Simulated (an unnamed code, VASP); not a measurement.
# TaSe2: VASP beside the unnamed code

Wanted: the spread between two codes on one cell, functional and k mesh.

Main program and level: unnamed code; plane waves, with VASP 6.6.1 beside it; single point at PBEsol.

## 1. Starting point

Symmetry: Fmm2, No. 42, orthorhombic system. The conventional cell has a = 3.421 Å, b = 24.341 Å, c = 5.970 Å, α = 90.00°, β = 90.00°, γ = 90.00°. Nearest to Ta lie 6 Se at 2.58 to 2.60 Å. Nearest to Se lie 3 Ta at 2.58 to 2.60 Å. Farther neighbours and most contacts between anions are not listed.

## 2. VASP: single point, PBEsol

With cell and atoms fixed, the geometry can't cause a difference; cores, projectors, grids and the points listed under the comparison can.

Lines of VASP's logs that name or quote its potential files are left out.

INCAR reads:

```
SYSTEM = TaSe2
PREC = Accurate
ENCUT = 400
EDIFF = 1E-05
NELM = 100
ISMEAR = 0
SIGMA = 0.05
LREAL = .FALSE.
ALGO = Normal
GGA = PS
NBANDS = 17
LASPH = .TRUE.
LORBIT = 11
LWAVE = .FALSE.
LCHARG = .FALSE.
KPAR = 4
```

POSCAR reads:

```
TaSe2
1.0
    0.0000000000     12.1705000000      2.9850000000
    1.7105000000      0.0000000000      2.9850000000
    1.7105000000     12.1705000000      0.0000000000
Ta Se
1 2
Direct
    0.0000000000      0.0000000000      0.0000000000
    0.2656300000      0.4023700000      0.5976300000
    0.4023700000      0.2656300000      0.7343700000
```

KPOINTS reads:

```
Automatic mesh
0
Gamma
8 8 8
0 0 0
```

PAW data sets: Ta_pv and Se (PBE family, release 64).

Command:

```sh
$ mpirun -np 4 vasp_std
```

Numbers of over 12 decimals in the logs are rounded to 6 here.

What it wrote:

```text
[banner, memory and clock lines left out]
running    4 mpi-ranks, on    1 nodes
 distrk:  each k-point on    1 cores,    4 groups
 distr:  one band on    1 cores,    1 groups

 POSCAR found type information on POSCAR TaSe
 POSCAR found :  2 types and       3 ions
|                                                                             |
|               ----> ADVICE to this user running VASP <----                  |
|                                                                             |
|     You enforced a specific xc type in the INCAR file but a different       |
|     [... a line on the potential file left out ...]
|     I HOPE YOU KNOW WHAT YOU ARE DOING!                                     |
|                                                                             |

 LDA part: xc-table for (Slater+PW92), standard interpolation
 POSCAR, INCAR and KPOINTS ok, starting setup
 FFT: planning ... GRIDC
 FFT: planning ... GRID_SOFT
 FFT: planning ... GRID
 WAVECAR not read
 entering main loop
       N       E                     dE             d eps       ncg     rms          rms(c)
DAV:   1     0.103402935067E+03    0.10340E+03   -0.97074E+03  3950   0.880E+02
DAV:   2    -0.166161999258E+02   -0.12002E+03   -0.11768E+03  4221   0.212E+02
DAV:   3    -0.237205387133E+02   -0.71043E+01   -0.70614E+01  4487   0.495E+01
DAV:   4    -0.238194566363E+02   -0.98918E-01   -0.98660E-01  4324   0.625E+00
DAV:   5    -0.238212888149E+02   -0.18322E-02   -0.18310E-02  4422   0.798E-01    0.157E+01
DAV:   6    -0.228408822231E+02    0.98041E+00   -0.48855E+00  3662   0.127E+01    0.710E+00
DAV:   7    -0.227051616531E+02    0.13572E+00   -0.96356E-01  3716   0.492E+00    0.284E+00
DAV:   8    -0.226731328856E+02    0.32029E-01   -0.16843E-01  4121   0.251E+00    0.409E-01
DAV:   9    -0.226705292333E+02    0.26037E-02   -0.76061E-03  4349   0.568E-01    0.170E-01
DAV:  10    -0.226695443164E+02    0.98492E-03   -0.27239E-03  4164   0.318E-01    0.675E-02
DAV:  11    -0.226695221151E+02    0.22201E-04   -0.39844E-04  4177   0.115E-01    0.503E-02
DAV:  12    -0.226697558410E+02   -0.23373E-03   -0.10806E-03  4044   0.129E-01    0.423E-02
DAV:  13    -0.226699084043E+02   -0.15256E-03   -0.71192E-05  3859   0.518E-02    0.208E-02
DAV:  14    -0.226701733789E+02   -0.26497E-03   -0.86498E-05  3958   0.394E-02    0.988E-03
DAV:  15    -0.226701929541E+02   -0.19575E-04   -0.21117E-06  2895   0.106E-02    0.300E-03
DAV:  16    -0.226702171881E+02   -0.24234E-04   -0.39225E-06  3252   0.856E-03    0.115E-03
DAV:  17    -0.226702174571E+02   -0.26903E-06   -0.15192E-07  1974   0.227E-03
   1 F= -.22670217E+02 E0= -.22667698E+02  d E =-.503905E-02
```

From OUTCAR (step 2):

```text
ion  position               nearest neighbor table
   1  0.000  0.000  0.000-   2 2.58   3 2.58   2 2.58   3 2.58   2 2.60   3 2.60
   2  0.266  0.402  0.598-   1 2.58   1 2.58   1 2.60
   3  0.402  0.266  0.734-   1 2.58   1 2.58   1 2.60

  LATTYP: Found a face centered orthorhombic cell.
 ALAT       =     3.4210000000
 B/A-ratio  =     1.7451037708
 C/A-ratio  =     7.1151710026

 Subroutine GETGRP returns: Found  4 space group operations
 (whereof  4 operations were pure point group operations)

The static configuration has the point symmetry C_2v.

 Found     95 irreducible k-points:

   k-points           NKPTS =     95   k-points in BZ     NKDIM =     95   number of bands    NBANDS=     17

   dimension x,y,z NGX =    84 NGY =   24 NGZ =   80
   dimension x,y,z NGXF=   168 NGYF=   48 NGZF=  160

   ENCUT  =  400.0 eV  29.40 Ry    5.42 a.u.  20.44  5.61 20.04*2*pi/ulx,y,z

   NELECT =      23.0000    total number of electrons

 k-points in reciprocal lattice and weights: Automatic mesh
   0.00000000  0.00000000  0.00000000       0.002
   0.12500000 -0.00000000 -0.00000000       0.016
   0.25000000 -0.00000000 -0.00000000       0.016
   0.37500000  0.00000000  0.00000000       0.016
   0.50000000 -0.00000000 -0.00000000       0.008
   0.12500000  0.12500000  0.00000000       0.004
   0.25000000  0.12500000 -0.00000000       0.016
   0.37500000  0.12500000  0.00000000       0.016
   0.50000000  0.12500000  0.00000000       0.016
[...]
-0.12500000  0.37500000  0.50000000       0.004
   0.00000000  0.50000000  0.50000000       0.002

 average (electrostatic) potential at core
       1 -43.0873       2 -58.1290       3 -58.1290

 E-fermi :  -0.4812

 k-point     1 :       0.0000    0.0000    0.0000
  band No.  band energies     occupation
    ...
      7      -2.4704      2.00000
      8      -2.3819      2.00000
      9      -2.0514      2.00000
     10      -1.3162      2.00000
     11      -1.3152      2.00000
     12       0.2100      0.00000
     13       2.7633      0.00000
     14       2.8624      0.00000
     15       2.9237      0.00000
     16       2.9692      0.00000
    ...

 k-point     2 :       0.1250   -0.0000   -0.0000
  band No.  band energies     occupation
    ...
      7      -3.0993      2.00000
      8      -2.5308      2.00000
      9      -2.2684      2.00000
     10      -1.6702      2.00000
     11      -1.3396      2.00000
     12       0.0486      0.00000
     13       2.4103      0.00000
     14       2.5816      0.00000
     15       2.7373      0.00000
     16       3.2043      0.00000
    ...

 k-point     3 :       0.2500   -0.0000   -0.0000
  band No.  band energies     occupation
    ...
      8      -3.5038      2.00000
      9      -2.3247      2.00000
     10      -1.8503      2.00000
     11      -1.6845      2.00000
     12      -0.5773      1.99344
     13       2.2657      0.00000
     14       2.4769      0.00000
     15       2.8632      0.00000
     16       3.9320      0.00000
     17       5.2252      0.00000

  Total       -0.1203909      0.1687377     -0.5206281      0.0000000      0.0000000      0.0000000
  in kB       -1.5520240      2.1752880     -6.7116970      0.0000000      0.0000000      0.0000000
  external PRESSURE =      -2.0294777 kB  Pullay stress =       0.0000000 kB

  energy-cutoff  :      400.00
  volume of cell :      124.28
      direct lattice vectors                 reciprocal lattice vectors
     0.000000000 12.170500000  2.985000000    -0.292312189  0.041082946  0.167504188
     1.710500000  0.000000000  2.985000000     0.292312189 -0.041082946  0.167504188
     1.710500000 12.170500000  0.000000000     0.292312189  0.041082946 -0.167504188

 POSITION                                       TOTAL-FORCE (eV/Angst)
 -----------------------------------------------------------------------------------
      0.00000      0.00000      0.00000         0.000000      0.000000      0.096113
      1.71050     10.50631      1.99398         0.000000     -0.058483     -0.048057
      1.71050     13.83469      1.99398         0.000000      0.058483     -0.048057
 -----------------------------------------------------------------------------------
    total drift:                               -0.000000      0.000003     -0.000154

  FREE ENERGIE OF THE ION-ELECTRON SYSTEM (eV)
  ---------------------------------------------------
  free  energy   TOTEN  =       -22.6702174571 eV

  energy  without entropy=      -22.6651784102  energy(sigma->0) =      -22.66769793

 total charge
# of ion       s       p       d       tot
------------------------------------------
    1        0.291   6.186   2.315   8.792
    2        1.470   2.371   0.054   3.894
    3        1.470   2.371   0.054   3.894
--------------------------------------------------
tot          3.231  10.927   2.423  16.581

[... 3 further parts left out ...]
```

This run has no spin polarisation. Its electron count is odd, so without a moment it is a metal by construction.

## 3. The unnamed code: single point, PBEsol

The unnamed code runs on its default PAW (the set named soft_2) files.

The same cell, functional, mesh and smearing now go to the unnamed code, which takes its cutoff from its data sets.

input.yaml reads:

```yaml
crystal:
  lattice:
    - [0.0, 12.1705, 2.985]
    - [1.7105, 0.0, 2.985]
    - [1.7105, 12.1705, 0.0]
  atoms:
    - { symbol: Ta, position: [0.0, 0.0, 0.0] }
    - { symbol: Se, position: [0.26563, 0.40237, 0.59763] }
    - { symbol: Se, position: [0.40237, 0.26563, 0.73437] }
hamiltonian:
  xc: pbesol
  pseudopotentials: { kind: paw }
kpoints:
  mp_grid: { grid: [8, 8, 8] }
scf:
  occupations: { method: gaussian, width: 0.05 }
  n_extra_bands: 4
output:
  forces: true
  stress: true
  eigenvalues: true
```

Command:

```sh
$ dft run input.yaml --threads 2 --pin off --max-ram 4608MiB --backend cpu --events-out ev --progress --plain --runs-dir out
```

What it wrote:

```text
basis.fft_grid_basis auto: the FFT boxes are laid along the combinations [[1, -1, -1], [0, 1, 0], [0, 0, 1]] of the cell's own vectors, 3.421, 3.440 and 12.290 Å long. The dense box has 24×24×90 points. Along the cell's own vectors, as sized, it would have 90×24×90, 3.75 times as many. basis.fft_grid_basis: typed keeps the cell's own vectors: state it where this run's energies or levels are differenced outside the engine with another run's, or held beside a run that keeps those vectors.
scf.n_extra_bands = 4 over 23 filled bands (N_el = 45.0): the run solves 27 bands
Engine: dft, aarch64-unknown-linux-gnu
Pseudopotentials: kind: paw
Pseudopotential: Ta, paw, valence charge 13, recommended cutoff 420 eV (normal), Ta.paw
Pseudopotential: Se, paw, valence charge 16, recommended cutoff 420 eV (normal), Se.paw
Functional definition: PBEsol
  exchange = pbesol_x
  correlation = pbesol_c
Crystal: 3 atoms, lattice volume = 124.281 Å³
Basis set: ecut = 420 eV, 2417 PW (Γ), FFT grids on a1−a2−a3, a2, a3, exchange–correlation on 48×48×180 points (8 copies of the dense FFT grid, shifted against one another)
Bands: 27, of which v1, the nominal top of the filled ones, is band 23 counted from 1 (22 counted from 0)
Symmetry: 4 space group operations
Space group: Fmm2 (ITA 42), of the structure as read, at distance tolerance 5.0e-5 Å
k-points: 95 of 512 (time reversal used)
Non-local potential: Ta, projectors of the file, l = 0: 3, l = 1: 2, l = 2: 2, l = 3: 1
Non-local potential: Se, projectors of the file, l = 0: 2, l = 1: 2, l = 2: 3, l = 3: 1
PAW form: soft (Blöchl's): semilocal exchange-correlation on the pseudo side does not see the compensation charge
PAW frozen core: Ta, regenerated for the run's functional, and the local potential with it (the file was generated under x = pbe(κ = 0.804, μ = 0.219515), c = pbe(β = 0.066725))
PAW frozen core: Se, regenerated for the run's functional, and the local potential with it (the file was generated under x = pbe(κ = 0.804, μ = 0.219515), c = pbe(β = 0.066725))
PAW one-centre angular grid: Ta, 590 points (default); XC on 64 Gauss nodes
PAW one-centre angular grid: Se, 590 points (default); XC on 64 Gauss nodes
Initial density: superposition of atomic densities (neutral atoms: chi_scale 0, normalization atom), corrected by the library's trained network
Initial wavefunctions: pseudopotential atomic-orbital guess
Functional: x = pbesol(κ = 0.804, μ = 0.123457), c = pbesol(β = 0.046)
SCF iter   1: F=—  HF=-20657.343140 eV  |F-HF|=—  |Δ(HF+E_count)|=         —  Δρ=2.93e-3  dr2=1.20e-2  ethr=1.77e-3  ⟨swp⟩=7.5  Hψ=11367  notcnv=0
preconditioner: auto → LDOS  [metal: Δε(μ)=0.018 eV  Ē_g=8.324 eV  σ=0.050 eV  W_gap=0.21  n_scr=30 (ndim 8)  ℏωp=13.7 eV  f_vac=0.475  D(μ)=4.00/eV (n_scr^D=34)  β→1.0]
SCF iter   2: F=—  HF=-20657.347593 eV  |F-HF|=—  |Δ(HF+E_count)|=   4.45e-3  Δρ=9.02e-4  dr2=1.24e-3  ethr=2.67e-5  ⟨swp⟩=2.2  Hψ=5826  notcnv=0  defer=23
SCF iter   3: F=—  HF=-20657.347264 eV  |F-HF|=—  |Δ(HF+E_count)|=   3.29e-4  Δρ=3.93e-4  dr2=3.28e-4  ethr=2.76e-6  ⟨swp⟩=2.0  Hψ=4663  notcnv=0  defer=23
SCF iter   4: F=—  HF=-20657.347171 eV  |F-HF|=—  |Δ(HF+E_count)|=   9.26e-5  Δρ=1.74e-4  dr2=1.10e-4  ethr=7.29e-7  ⟨swp⟩=2.0  Hψ=4542  notcnv=0  defer=23
SCF iter   5: F=—  HF=-20657.347170 eV  |F-HF|=—  |Δ(HF+E_count)|=   1.12e-6  Δρ=6.63e-5  dr2=1.17e-5  ethr=2.45e-7  ⟨swp⟩=2.0  Hψ=3052  notcnv=0  defer=23
SCF iter   6: F=—  HF=-20657.347164 eV  |F-HF|=—  |Δ(HF+E_count)|=   6.42e-6  Δρ=2.85e-5  dr2=3.89e-6  ethr=2.60e-8  ⟨swp⟩=2.0  Hψ=4528  notcnv=0  defer=23
SCF iter   7: F=-20657.347163 eV  HF=-20657.347163 eV  |F-HF|=3.44e-8  |Δ(HF+E_count)|=   4.81e-7  Δρ=6.61e-6  dr2=7.11e-8  ethr=2.22e-10  ⟨swp⟩=6.7  Hψ=12892  notcnv=0
SCF 1 converged in 7 iterations: F = -20657.347163 eV  dr2 = 7.11e-8
  greatest PAW one-centre occupation: 1.000 electrons in one spin orbital (limit 2), on the Se atom at site 2 (counted from 0), in its partial waves of l = 2
SCF converged after 7 iterations
Free energy (F): -20657.347163 eV
Harris-Foulkes:  -20657.347163 eV  (|F-HF|=3.44e-8)
Internal energy: -20657.342120 eV  (E = F + TS)
E sigma→0 (E₀):  -20657.344642 eV
Entropy (-TS):   -0.005043 eV (-1.681 meV/atom)
Fermi energy:    3.270599 eV
--- Per-component energies (eV) ---
  E_band       = -1224.334596
  E_kinetic    = 604.262444
  E_local      = -17269.693172  (includes V_loc(G=0)·N_el)
  E_nonlocal   = -1168.522584
  E_hartree    = 8344.806473
  E_xc         = -424.238438
  E_vxc        = -400.705537  (∫ρ·V_xc dr)
  E_paw        = -12007.987665  (= ΣΔE_a)
  E_vpaw       = 320.704303  (= ΣTr[D̂ρ^β])
  E_aug_tail   = -0.001018  (compensation charges beyond the density's cutoff)
  E_ewald      = 1261.801292
  E_core_change = 2.230547  (= ΣΔE_core)
  E_smearing   = -0.005043  (= −TS)
  E_closure    = 0.000000  (closes the sum)
  Σ components = -20657.347163   (vs F -20657.347163, Δ=0.00e0)
--- Forces (eV/Å), atoms counted from 1 ---
  atom   1  Ta     0.00000000     0.00000000     0.09491742
  atom   2  Se     0.00000000    -0.01229013    -0.04747223
  atom   3  Se     0.00000000     0.01229013    -0.04747223
  max |Σ_I F_I| component: 2.70e-5 eV/Å
--- Stress (GPa, compression-positive) ---
       -0.270827      -0.000000      -0.000000
       -0.000000       0.052061      -0.000000
       -0.000000      -0.000000      -0.785337
  P = ⅓ Tr σ = -0.3347 GPa (-3.347 kbar)
--- Band table (eV; the first three rows and the last of 95) ---
  k-point 0: bands = [... 19 lower, 1.6944, 2.4339, 2.4347, 3.9610, 6.5110, 6.6099, 6.6674, 6.7129]
  k-point 1: bands = [... 19 lower, 1.4849, 2.0804, 2.4061, 3.7996, 6.1583, 6.3318, 6.4830, 6.9515]
  k-point 2: bands = [... 19 lower, 1.4267, 1.9010, 2.0586, 3.1750, 6.0165, 6.2273, 6.6150, 7.6796]
  k-point 94: bands = [... 19 lower, 0.8032, 1.7398, 2.4502, 2.8932, 6.4945, 6.8213, 7.4258, 7.9529]
```

Run time: 16 s. Hardware: 2 threads of Arm Neoverse V1, shared host; peak memory 0.51 GiB; 31 s of CPU time.

The column dr2 measures how far the density is from self-consistency, as an energy; F and HF (Harris–Foulkes) agree once it is small.

The run ends at a pressure of -0.33 GPa, with forces up to 0.095 eV/Å.

## 4. Differences

Known differences besides the PAW data sets themselves: the data sets hold 45 valence electrons in the unnamed code (default PAW (the set named soft_2) files) and 23 in VASP; the cutoff is 420 eV in the unnamed code and 400 eV in VASP; the unnamed code makes its cores anew for this functional, VASP keeps those of its PBE data sets. Total energies have different zeros and are not compared.

Both answers:

| quantity | unnamed code | VASP | difference |
| --- | --- | --- | --- |
| pressure (GPa) | -0.33 | -0.20 | -0.13 |

Forces (eV/Å; atoms numbered as in POSCAR):

| atom | unnamed code x, y, z | VASP x, y, z |
| --- | --- | --- |
| Ta1 | 0.000, 0.000, 0.095 | 0.000, 0.000, 0.096 |
| Se2 | 0.000, -0.012, -0.047 | 0.000, -0.058, -0.048 |
| Se3 | 0.000, 0.012, -0.047 | 0.000, 0.058, -0.048 |

The forces differ by 22 meV/Å r.m.s., which is 45.4 % of the r.m.s. force of 0.05 eV/Å (both taken over all components).

## 5. What moves the difference

The difference is large enough to ask for its cause, so further runs change the set-up of one program at a time, as the table lists.

| run | r.m.s. force difference (meV/Å) |
| --- | --- |
| as above | 22 |
| cores kept as stored, as VASP does, whose cores stay as stored | 20 |
| unnamed code's larger PAW set (cutoff 640 eV) | 18 |

Wall times of the further runs, in the table's order: the unnamed code 15 s and the unnamed code 72 s, on 2 threads of Arm Neoverse V1, shared host.

## 6. Outcome

- r.m.s. force difference (single point, PBEsol): 22 meV/Å

The r.m.s. force difference is 22 meV/Å (single point, PBEsol), beyond the 12 meV/Å picked in this series as the mark of a large difference. For single point, PBEsol: no further run halves the r.m.s. force difference; only the unnamed code's side was varied. 2 further runs on this material are not shown. How closely two codes agree says nothing of how well the functional describes the real material.

[Lines on the potential files, build, host, timing and source positions are cut from VASP's logs without a mark.]

[Logs are printed without paths, hosts, clocks, repeated set-up lines and the standing remarks that a program may print on its own settings, such as how far it seeks lower states.]

[Hosts, paths, dates, database ids (printed as entryN), source tags and the programs' standing remarks are cut or masked in the printed files.]
